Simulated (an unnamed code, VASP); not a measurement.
# Cross-check of ZnO (zincite) between VASP and the unnamed code, part 2 of 2

Wanted: the spread between two codes on one cell, functional and k mesh. The cell is taken from a series of runs on this material, whose earlier steps may have relaxed, scaled, displaced or heated it; both programs get it as it stands.

VASP 6.6.1 and the unnamed code, in part a development build.

So far. Step 2 (VASP: single point, PBE0): The run ends at a pressure of 1.40 GPa, with forces up to 0.0096 eV/Å.

### Step 3. The unnamed code: single point, PBE0

Level of this step: the unnamed code beside VASP: Kohn-Sham DFT, plane waves, PBE0 (unnamed code).

The unnamed code runs on its PAW soft_1 files.

The same cell, functional and mesh now go to the unnamed code, which takes its cutoff from its data sets.

input.yaml reads:

```yaml
crystal:
  lattice:
    - [3.249308, 0.0, 0.0]
    - [-1.624654, 2.8139832727, 0.0]
    - [0.0, 0.0, 5.205709]
  atoms:
    - { symbol: Zn, position: [0.6666666667, 0.3333333333, -0.0009782273] }
    - { symbol: Zn, position: [0.3333333333, 0.6666666667, 0.4990217727] }
    - { symbol: O, position: [0.3333333333, 0.6666666667, 0.8799882273] }
    - { symbol: O, position: [0.6666666667, 0.3333333333, 0.3799882273] }
kpoints:
  mp_grid: { grid: [5, 5, 3] }
scf:
  occupations: { method: fixed }
hamiltonian:
  xc: pbe0
  pseudopotentials: { kind: paw, paw: { folder: soft_1 } }
output:
  efg: { quadrupole_moments_barn: { Zn: 0.122, O: -0.02558 } }
```

Started as:

```
dft run input.yaml --threads 4 --pin off --max-ram 8192MiB --backend cpu --events-out ev --progress --plain --runs-dir out
```

Numbers of over 12 decimals in the logs are rounded to 6 here.

What it wrote:

```text
Engine: dft (development build), aarch64-unknown-linux-gnu
Pseudopotentials: kind: paw
Pseudopotential: Zn, paw, valence charge 12, recommended cutoff 420 eV (normal), soft_1/Zn.paw
Pseudopotential: O, paw, valence charge 6, recommended cutoff 420 eV (normal), soft_1/O.paw
Functional definition: PBE0
  parameter a = 0.25
  parameter kappa = 0.804
  parameter beta = 0.066725
  exchange = (1 - a)*pbe_x(kappa = kappa, mu = beta*pi^2/3) + a*exact_x
  correlation = pbe_c(beta = beta)
davidson cushion auto → on  (no smearing: the cushion is to keep the highest requested band from converging to the state above it; pin scf.eigensolver.cushion to override)
Crystal: 4 atoms, lattice volume = 47.598 Å³
Basis set: ecut = 420 eV, 941 PW (Γ)
Bands: 22, of which v1, the nominal top of the filled ones, is band 18 counted from 1 (17 counted from 0)
Symmetry: 12 space group operations
Space group: P63mc (ITA 186), of the structure as read, at distance tolerance 3.6e-5 Å
k-points: 10 of 75 (time reversal used)
Non-local potential: Zn, projectors of the file, l = 0: 2, l = 1: 2, l = 2: 3, l = 3: 1
Non-local potential: O, projectors of the file, l = 0: 2, l = 1: 2, l = 2: 1
PAW form: soft (Blöchl's): semilocal exchange-correlation on the pseudo side does not see the compensation charge
PAW frozen core: Zn, regenerated for the run's functional, and the local potential with it (the file was generated under x = pbe(κ = 0.804, μ = 0.219515), c = pbe(β = 0.066725))
PAW frozen core: O, regenerated for the run's functional, and the local potential with it (the file was generated under x = pbe(κ = 0.804, μ = 0.219515), c = pbe(β = 0.066725))
PAW one-centre angular grid: Zn, 590 points (default); XC on 64 Gauss nodes
PAW one-centre angular grid: O, 110 points (default); XC on 64 Gauss nodes
Initial density: superposition of atomic densities (chi_scale 0.1, normalization cell, long waves kept (reshape's long-wave potential 0.00 eV rms))
Initial wavefunctions: pseudopotential atomic-orbital guess
Functional: x = pbe(κ = 0.804, μ = 0.219515), c = pbe(β = 0.066725), warm-up for x = 0.75 pbe(κ = 0.804, μ = 0.219515) + 0.25 exact, c = pbe(β = 0.066725)
iter 1 solved again at ethr=8.94e-3 eV; its pass at ethr=1.00e-1 eV (dr2=3.22e0 eV) is discarded
SCF iter   1: F=—  HF=-7774.640062 eV  |F-HF|=—  |Δ(HF+E_count)|=         —  Δρ=1.10e-1  dr2=3.05e0  ethr=8.94e-3  ⟨swp⟩=2.4  Hψ=1252  notcnv=0
preconditioner: auto → none  [insulator: Δε(μ)=1.264 eV  Ē_g=13.918 eV  n_scr=22 (ndim 8)  ℏωp=32.3 eV  f_vac=0.000]
SCF iter   2: F=—  HF=-7773.837126 eV  |F-HF|=—  |Δ(HF+E_count)|=   8.03e-1  Δρ=3.25e-2  dr2=3.22e-1  ethr=8.47e-3  ⟨swp⟩=3.3  Hψ=656  notcnv=0
SCF iter   3: F=—  HF=-7773.674535 eV  |F-HF|=—  |Δ(HF+E_count)|=   1.63e-1  Δρ=1.85e-2  dr2=7.41e-2  ethr=8.94e-4  ⟨swp⟩=3.3  Hψ=693  notcnv=0
SCF iter   4: F=—  HF=-7773.676785 eV  |F-HF|=—  |Δ(HF+E_count)|=   2.25e-3  Δρ=5.78e-3  dr2=1.50e-2  ethr=2.06e-4  ⟨swp⟩=3.1  Hψ=558  notcnv=0
SCF iter   5: F=—  HF=-7773.677919 eV  |F-HF|=—  |Δ(HF+E_count)|=   1.13e-3  Δρ=2.64e-3  dr2=1.52e-3  ethr=4.16e-5  ⟨swp⟩=3.0  Hψ=529  notcnv=0
SCF iter   6: F=—  HF=-7773.679393 eV  |F-HF|=—  |Δ(HF+E_count)|=   1.47e-3  Δρ=9.65e-4  dr2=2.05e-4  ethr=4.22e-6  ⟨swp⟩=3.2  Hψ=713  notcnv=0
SCF iter   7: F=—  HF=-7773.679272 eV  |F-HF|=—  |Δ(HF+E_count)|=   1.20e-4  Δρ=3.27e-4  dr2=2.34e-5  ethr=5.70e-7  ⟨swp⟩=3.0  Hψ=659  notcnv=0
iter 8 solved again at ethr=1.19e-9 eV; its pass at ethr=6.49e-8 eV (dr2=4.27e-7 eV) is discarded
SCF iter   8: F=—  HF=-7773.679261 eV  |F-HF|=—  |Δ(HF+E_count)|=   1.16e-5  Δρ=4.97e-5  dr2=5.06e-7  ethr=1.19e-9  ⟨swp⟩=3.6  Hψ=1294  notcnv=0
[...]
SCF 1 converged in 9 iterations: F = -7773.679261 eV  dr2 = 4.96e-9
  greatest PAW one-centre occupation: 0.987 electrons in one spin orbital (limit 2), on the Zn atom at site 1 (counted from 0), in its partial waves of l = 2
Initial density: handed on by an earlier stage of this run
Initial wavefunctions: those handed on with the density
Functional: x = 0.75 pbe(κ = 0.804, μ = 0.219515) + 0.25 exact, c = pbe(β = 0.066725)
Frozen-core exchange: fock
[...]
preconditioner: auto → none  [insulator: Δε(μ)=3.257 eV  Ē_g=16.473 eV  n_scr=22 (ndim 8)  ℏωp=32.3 eV  f_vac=0.035]
[...]
SCF 2 stopped early in 5 iterations: F = -7773.724215 eV  dr2 = 2.95e-5
  greatest PAW one-centre occupation: 0.989 electrons in one spin orbital (limit 2), on the Zn atom at site 0 (counted from 0), in its partial waves of l = 2
hybrid outer 1: dexx = +2.397e-2 eV
Frozen-core exchange: fock
[...]
preconditioner: auto → none  [insulator: Δε(μ)=3.225 eV  Ē_g=16.264 eV  n_scr=22 (ndim 8)  ℏωp=32.3 eV  f_vac=0.048]
[...]
SCF iter   6: F=-7773.751406 eV  HF=-7773.751406 eV  |F-HF|=3.79e-9  |Δ(HF+E_count)|=   1.11e-8  Δρ=4.82e-6  dr2=4.24e-9  ethr=3.07e-10  ⟨swp⟩=4.4  Hψ=671  notcnv=0
SCF 3 converged in 6 iterations: F = -7773.751406 eV  dr2 = 4.24e-9
  greatest PAW one-centre occupation: 0.989 electrons in one spin orbital (limit 2), on the Zn atom at site 1 (counted from 0), in its partial waves of l = 2
hybrid outer 2: dexx = +4.677e-4 eV
Frozen-core exchange: fock
SCF iter   1: F=—  HF=-7773.751959 eV  |F-HF|=—  |Δ(HF+E_count)|=         —  Δρ=3.60e-4  dr2=4.40e-5  ethr=2.60e-7  ⟨swp⟩=3.9  Hψ=640  notcnv=0
preconditioner: auto → none  [insulator: Δε(μ)=3.216 eV  Ē_g=16.244 eV  n_scr=22 (ndim 8)  ℏωp=32.3 eV  f_vac=0.049]
SCF iter   2: F=—  HF=-7773.751946 eV  |F-HF|=—  |Δ(HF+E_count)|=   1.28e-5  Δρ=1.46e-4  dr2=4.43e-6  ethr=1.22e-7  ⟨swp⟩=3.0  Hψ=684  notcnv=0
SCF iter   3: F=—  HF=-7773.751945 eV  |F-HF|=—  |Δ(HF+E_count)|=   1.54e-6  Δρ=4.81e-5  dr2=5.88e-7  ethr=1.23e-8  ⟨swp⟩=3.0  Hψ=625  notcnv=0
SCF iter   4: F=—  HF=-7773.751945 eV  |F-HF|=—  |Δ(HF+E_count)|=   9.24e-9  Δρ=2.66e-5  dr2=1.65e-7  ethr=1.63e-9  ⟨swp⟩=3.0  Hψ=550  notcnv=0
iter 5 solved again at ethr=1.11e-11 eV; its pass at ethr=4.59e-10 eV (dr2=4.01e-9 eV) is discarded
SCF iter   5: F=-7773.751945 eV  HF=-7773.751945 eV  |F-HF|=1.75e-9  |Δ(HF+E_count)|=   5.04e-8  Δρ=4.24e-6  dr2=4.26e-9  ethr=1.11e-11  ⟨swp⟩=4.0  Hψ=1214  notcnv=0  defer=5
SCF 4 converged in 5 iterations: F = -7773.751945 eV  dr2 = 4.26e-9
hybrid outer 3: dexx = +1.134e-5 eV, Δε = 4.02e-3 eV (about 7.42e-4 eV left of the loop's levels)
Frozen-core exchange: fock
SCF iter   1: F=—  HF=-7773.751958 eV  |F-HF|=—  |Δ(HF+E_count)|=         —  Δρ=5.60e-5  dr2=1.13e-6  ethr=6.30e-9  ⟨swp⟩=4.7  Hψ=625  notcnv=0
preconditioner: auto → none  [insulator: Δε(μ)=3.216 eV  Ē_g=16.242 eV  n_scr=22 (ndim 8)  ℏωp=32.3 eV  f_vac=0.049]
SCF iter   2: F=—  HF=-7773.751958 eV  |F-HF|=—  |Δ(HF+E_count)|=   3.14e-7  Δρ=2.47e-5  dr2=1.36e-7  ethr=3.15e-9  ⟨swp⟩=3.0  Hψ=688  notcnv=0
SCF iter   3: F=-7773.751958 eV  HF=-7773.751958 eV  |F-HF|=2.62e-9  |Δ(HF+E_count)|=   4.06e-8  Δρ=7.80e-6  dr2=1.57e-8  ethr=3.79e-10  ⟨swp⟩=3.0  Hψ=581  notcnv=0
SCF 5 converged in 3 iterations: F = -7773.751958 eV  dr2 = 1.57e-8
hybrid outer 4: dexx = +3.134e-7 eV, Δε = 6.58e-4 eV (about 1.52e-4 eV left of the loop's levels)
hybrid SCF converged: 4 outer / 19 inner (+9 warm-up), |dexx| = 3.13e-7 eV, tail = 6.25e-8 eV
Stability not checked: this state was not tested for a lower state beside it, because the functional holds exact exchange (a hybrid, or Hartree-Fock), whose exchange loop this test does not read (fock_operator; see scf.lower_state_search)
Free energy (F): -7773.751958 eV
Frozen-core exchange: fock
Harris-Foulkes:  -7773.751958 eV  (|F-HF|=2.62e-9)
Internal energy: -7773.751958 eV  (E = F + TS)
E sigma→0 (E₀):  -7773.751958 eV
Fermi energy:    5.501244 eV
--- Per-component energies (eV) ---
  E_band       = -25.030636
  E_kinetic    = 630.570353
  E_local      = -4463.960094  (includes V_loc(G=0)·N_el)
  E_nonlocal   = 1766.336316
  E_hartree    = 1686.829407
  E_xc         = -229.674601
  E_vxc        = -218.004416  (∫ρ·V_xc dr)
  E_exx        = -137.718455  (= α·E_x^exact, valence–valence)
  E_paw        = -4064.616530  (= ΣΔE_a)
  E_vpaw       = -838.193408  (= ΣTr[D̂ρ^β])
  E_aug_tail   = 0.001124  (compensation charges beyond the density's cutoff)
  E_ewald      = -2962.626608
  E_core_change = 1.107130  (= ΣΔE_core)
  E_smearing   = -0.000000  (= −TS)
  E_closure    = -0.000000  (closes the sum)
  Σ components = -7773.751958   (vs F -7773.751958, Δ=0.00e0)
--- PAW observables at the nuclei: V_zz in 10²¹ V/m², potentials from the cell's mean, atoms counted from 1 ---
  atom   1  Zn V_zz =    +0.541007   η = 0.0000   by run symmetry: allowed   C_q = +1.5959 MHz
            electrostatic potential = -3946.090903 V   contact ρ = 170031.864059 e/Å³
  atom   2  Zn V_zz =    +0.541007   η = 0.0000   by run symmetry: allowed   C_q = +1.5959 MHz
            electrostatic potential = -3946.090903 V   contact ρ = 170031.864059 e/Å³
  atom   3  O  V_zz =    -0.240287   η = 0.0000   by run symmetry: allowed   C_q = +0.1486 MHz
            electrostatic potential = -623.754477 V   contact ρ = 2158.893710 e/Å³
  atom   4  O  V_zz =    -0.240287   η = 0.0000   by run symmetry: allowed   C_q = +0.1486 MHz
            electrostatic potential = -623.754477 V   contact ρ = 2158.893710 e/Å³
--- Band table (eV; the first three rows and the last of 10) ---
  k-point 0: bands = [... 14 lower, 4.6432, 5.4314, 5.5012, 5.5012, 8.7172]
  k-point 1: bands = [... 14 lower, 4.8601, 4.8601, 5.2885, 5.2885, 10.3540]
  k-point 2: bands = [... 14 lower, 4.0651, 4.1210, 5.1319, 5.2082, 10.5955]
  k-point 9: bands = [... 14 lower, 2.5052, 3.4504, 3.7695, 4.2587, 14.7169]
  guard bands above this table: 3 of the run's 22 bands. The solve was not asked for them (output.publish_guard_bands: true or output.eigenvalues: true publishes all)
fft plans: ranked — 5 lengths (probe disabled); 7 noted on the structural route
```

It took 9.1 s on 4 threads of Arm Neoverse V1, shared host; peak memory 0.67 GiB.

In the SCF lines HF is the Harris–Foulkes energy and dr2 the Hartree energy of the density residual, in eV; the loop may stop once dr2 is under the threshold and the program's other checks hold. Hψ counts applications of the Hamiltonian.

### Step 4. Differences

Known differences besides the potentials themselves: exact exchange at q = 0 is treated differently, which shows on coarse meshes; VASP keeps PBE cores, the unnamed code makes them for the functional; fixed occupations in the unnamed code, narrow Gaussian smearing in VASP; the cutoff is 420 eV in the unnamed code and 520 eV in VASP; VASP takes a coarser grid for exact exchange (PRECFOCK = Fast). Total energies have different zeros and are not compared.

The two programs side by side:

```csv
quantity,unnamed code,VASP,difference
gap on the k mesh (eV),3.216,3.208,+0.008
```

A gap on the mesh is an upper bound, since the band edges may lie between its points.

### Step 5. Summary of results

- difference in gap on the k mesh (single point, PBE0): 0.0078 eV

The difference in gap on the k mesh is 0.0078 eV (single point, PBE0), within the 0.08 eV picked in this series as the mark of a large difference. How closely two codes agree says nothing of how well the functional describes the real material.

[Lines on the potential files, build, host, timing and source positions are cut from VASP's logs without a mark.]

[Logs are printed without paths, hosts, clocks, repeated set-up lines and the standing remarks that a program may print on its own settings, such as how far it seeks lower states.]

[Hosts, paths, dates, database ids (printed as entryN), source tags and the programs' standing remarks are cut or masked in the printed files.]

[VASP runs that did not converge can be left out without a line of their own.]
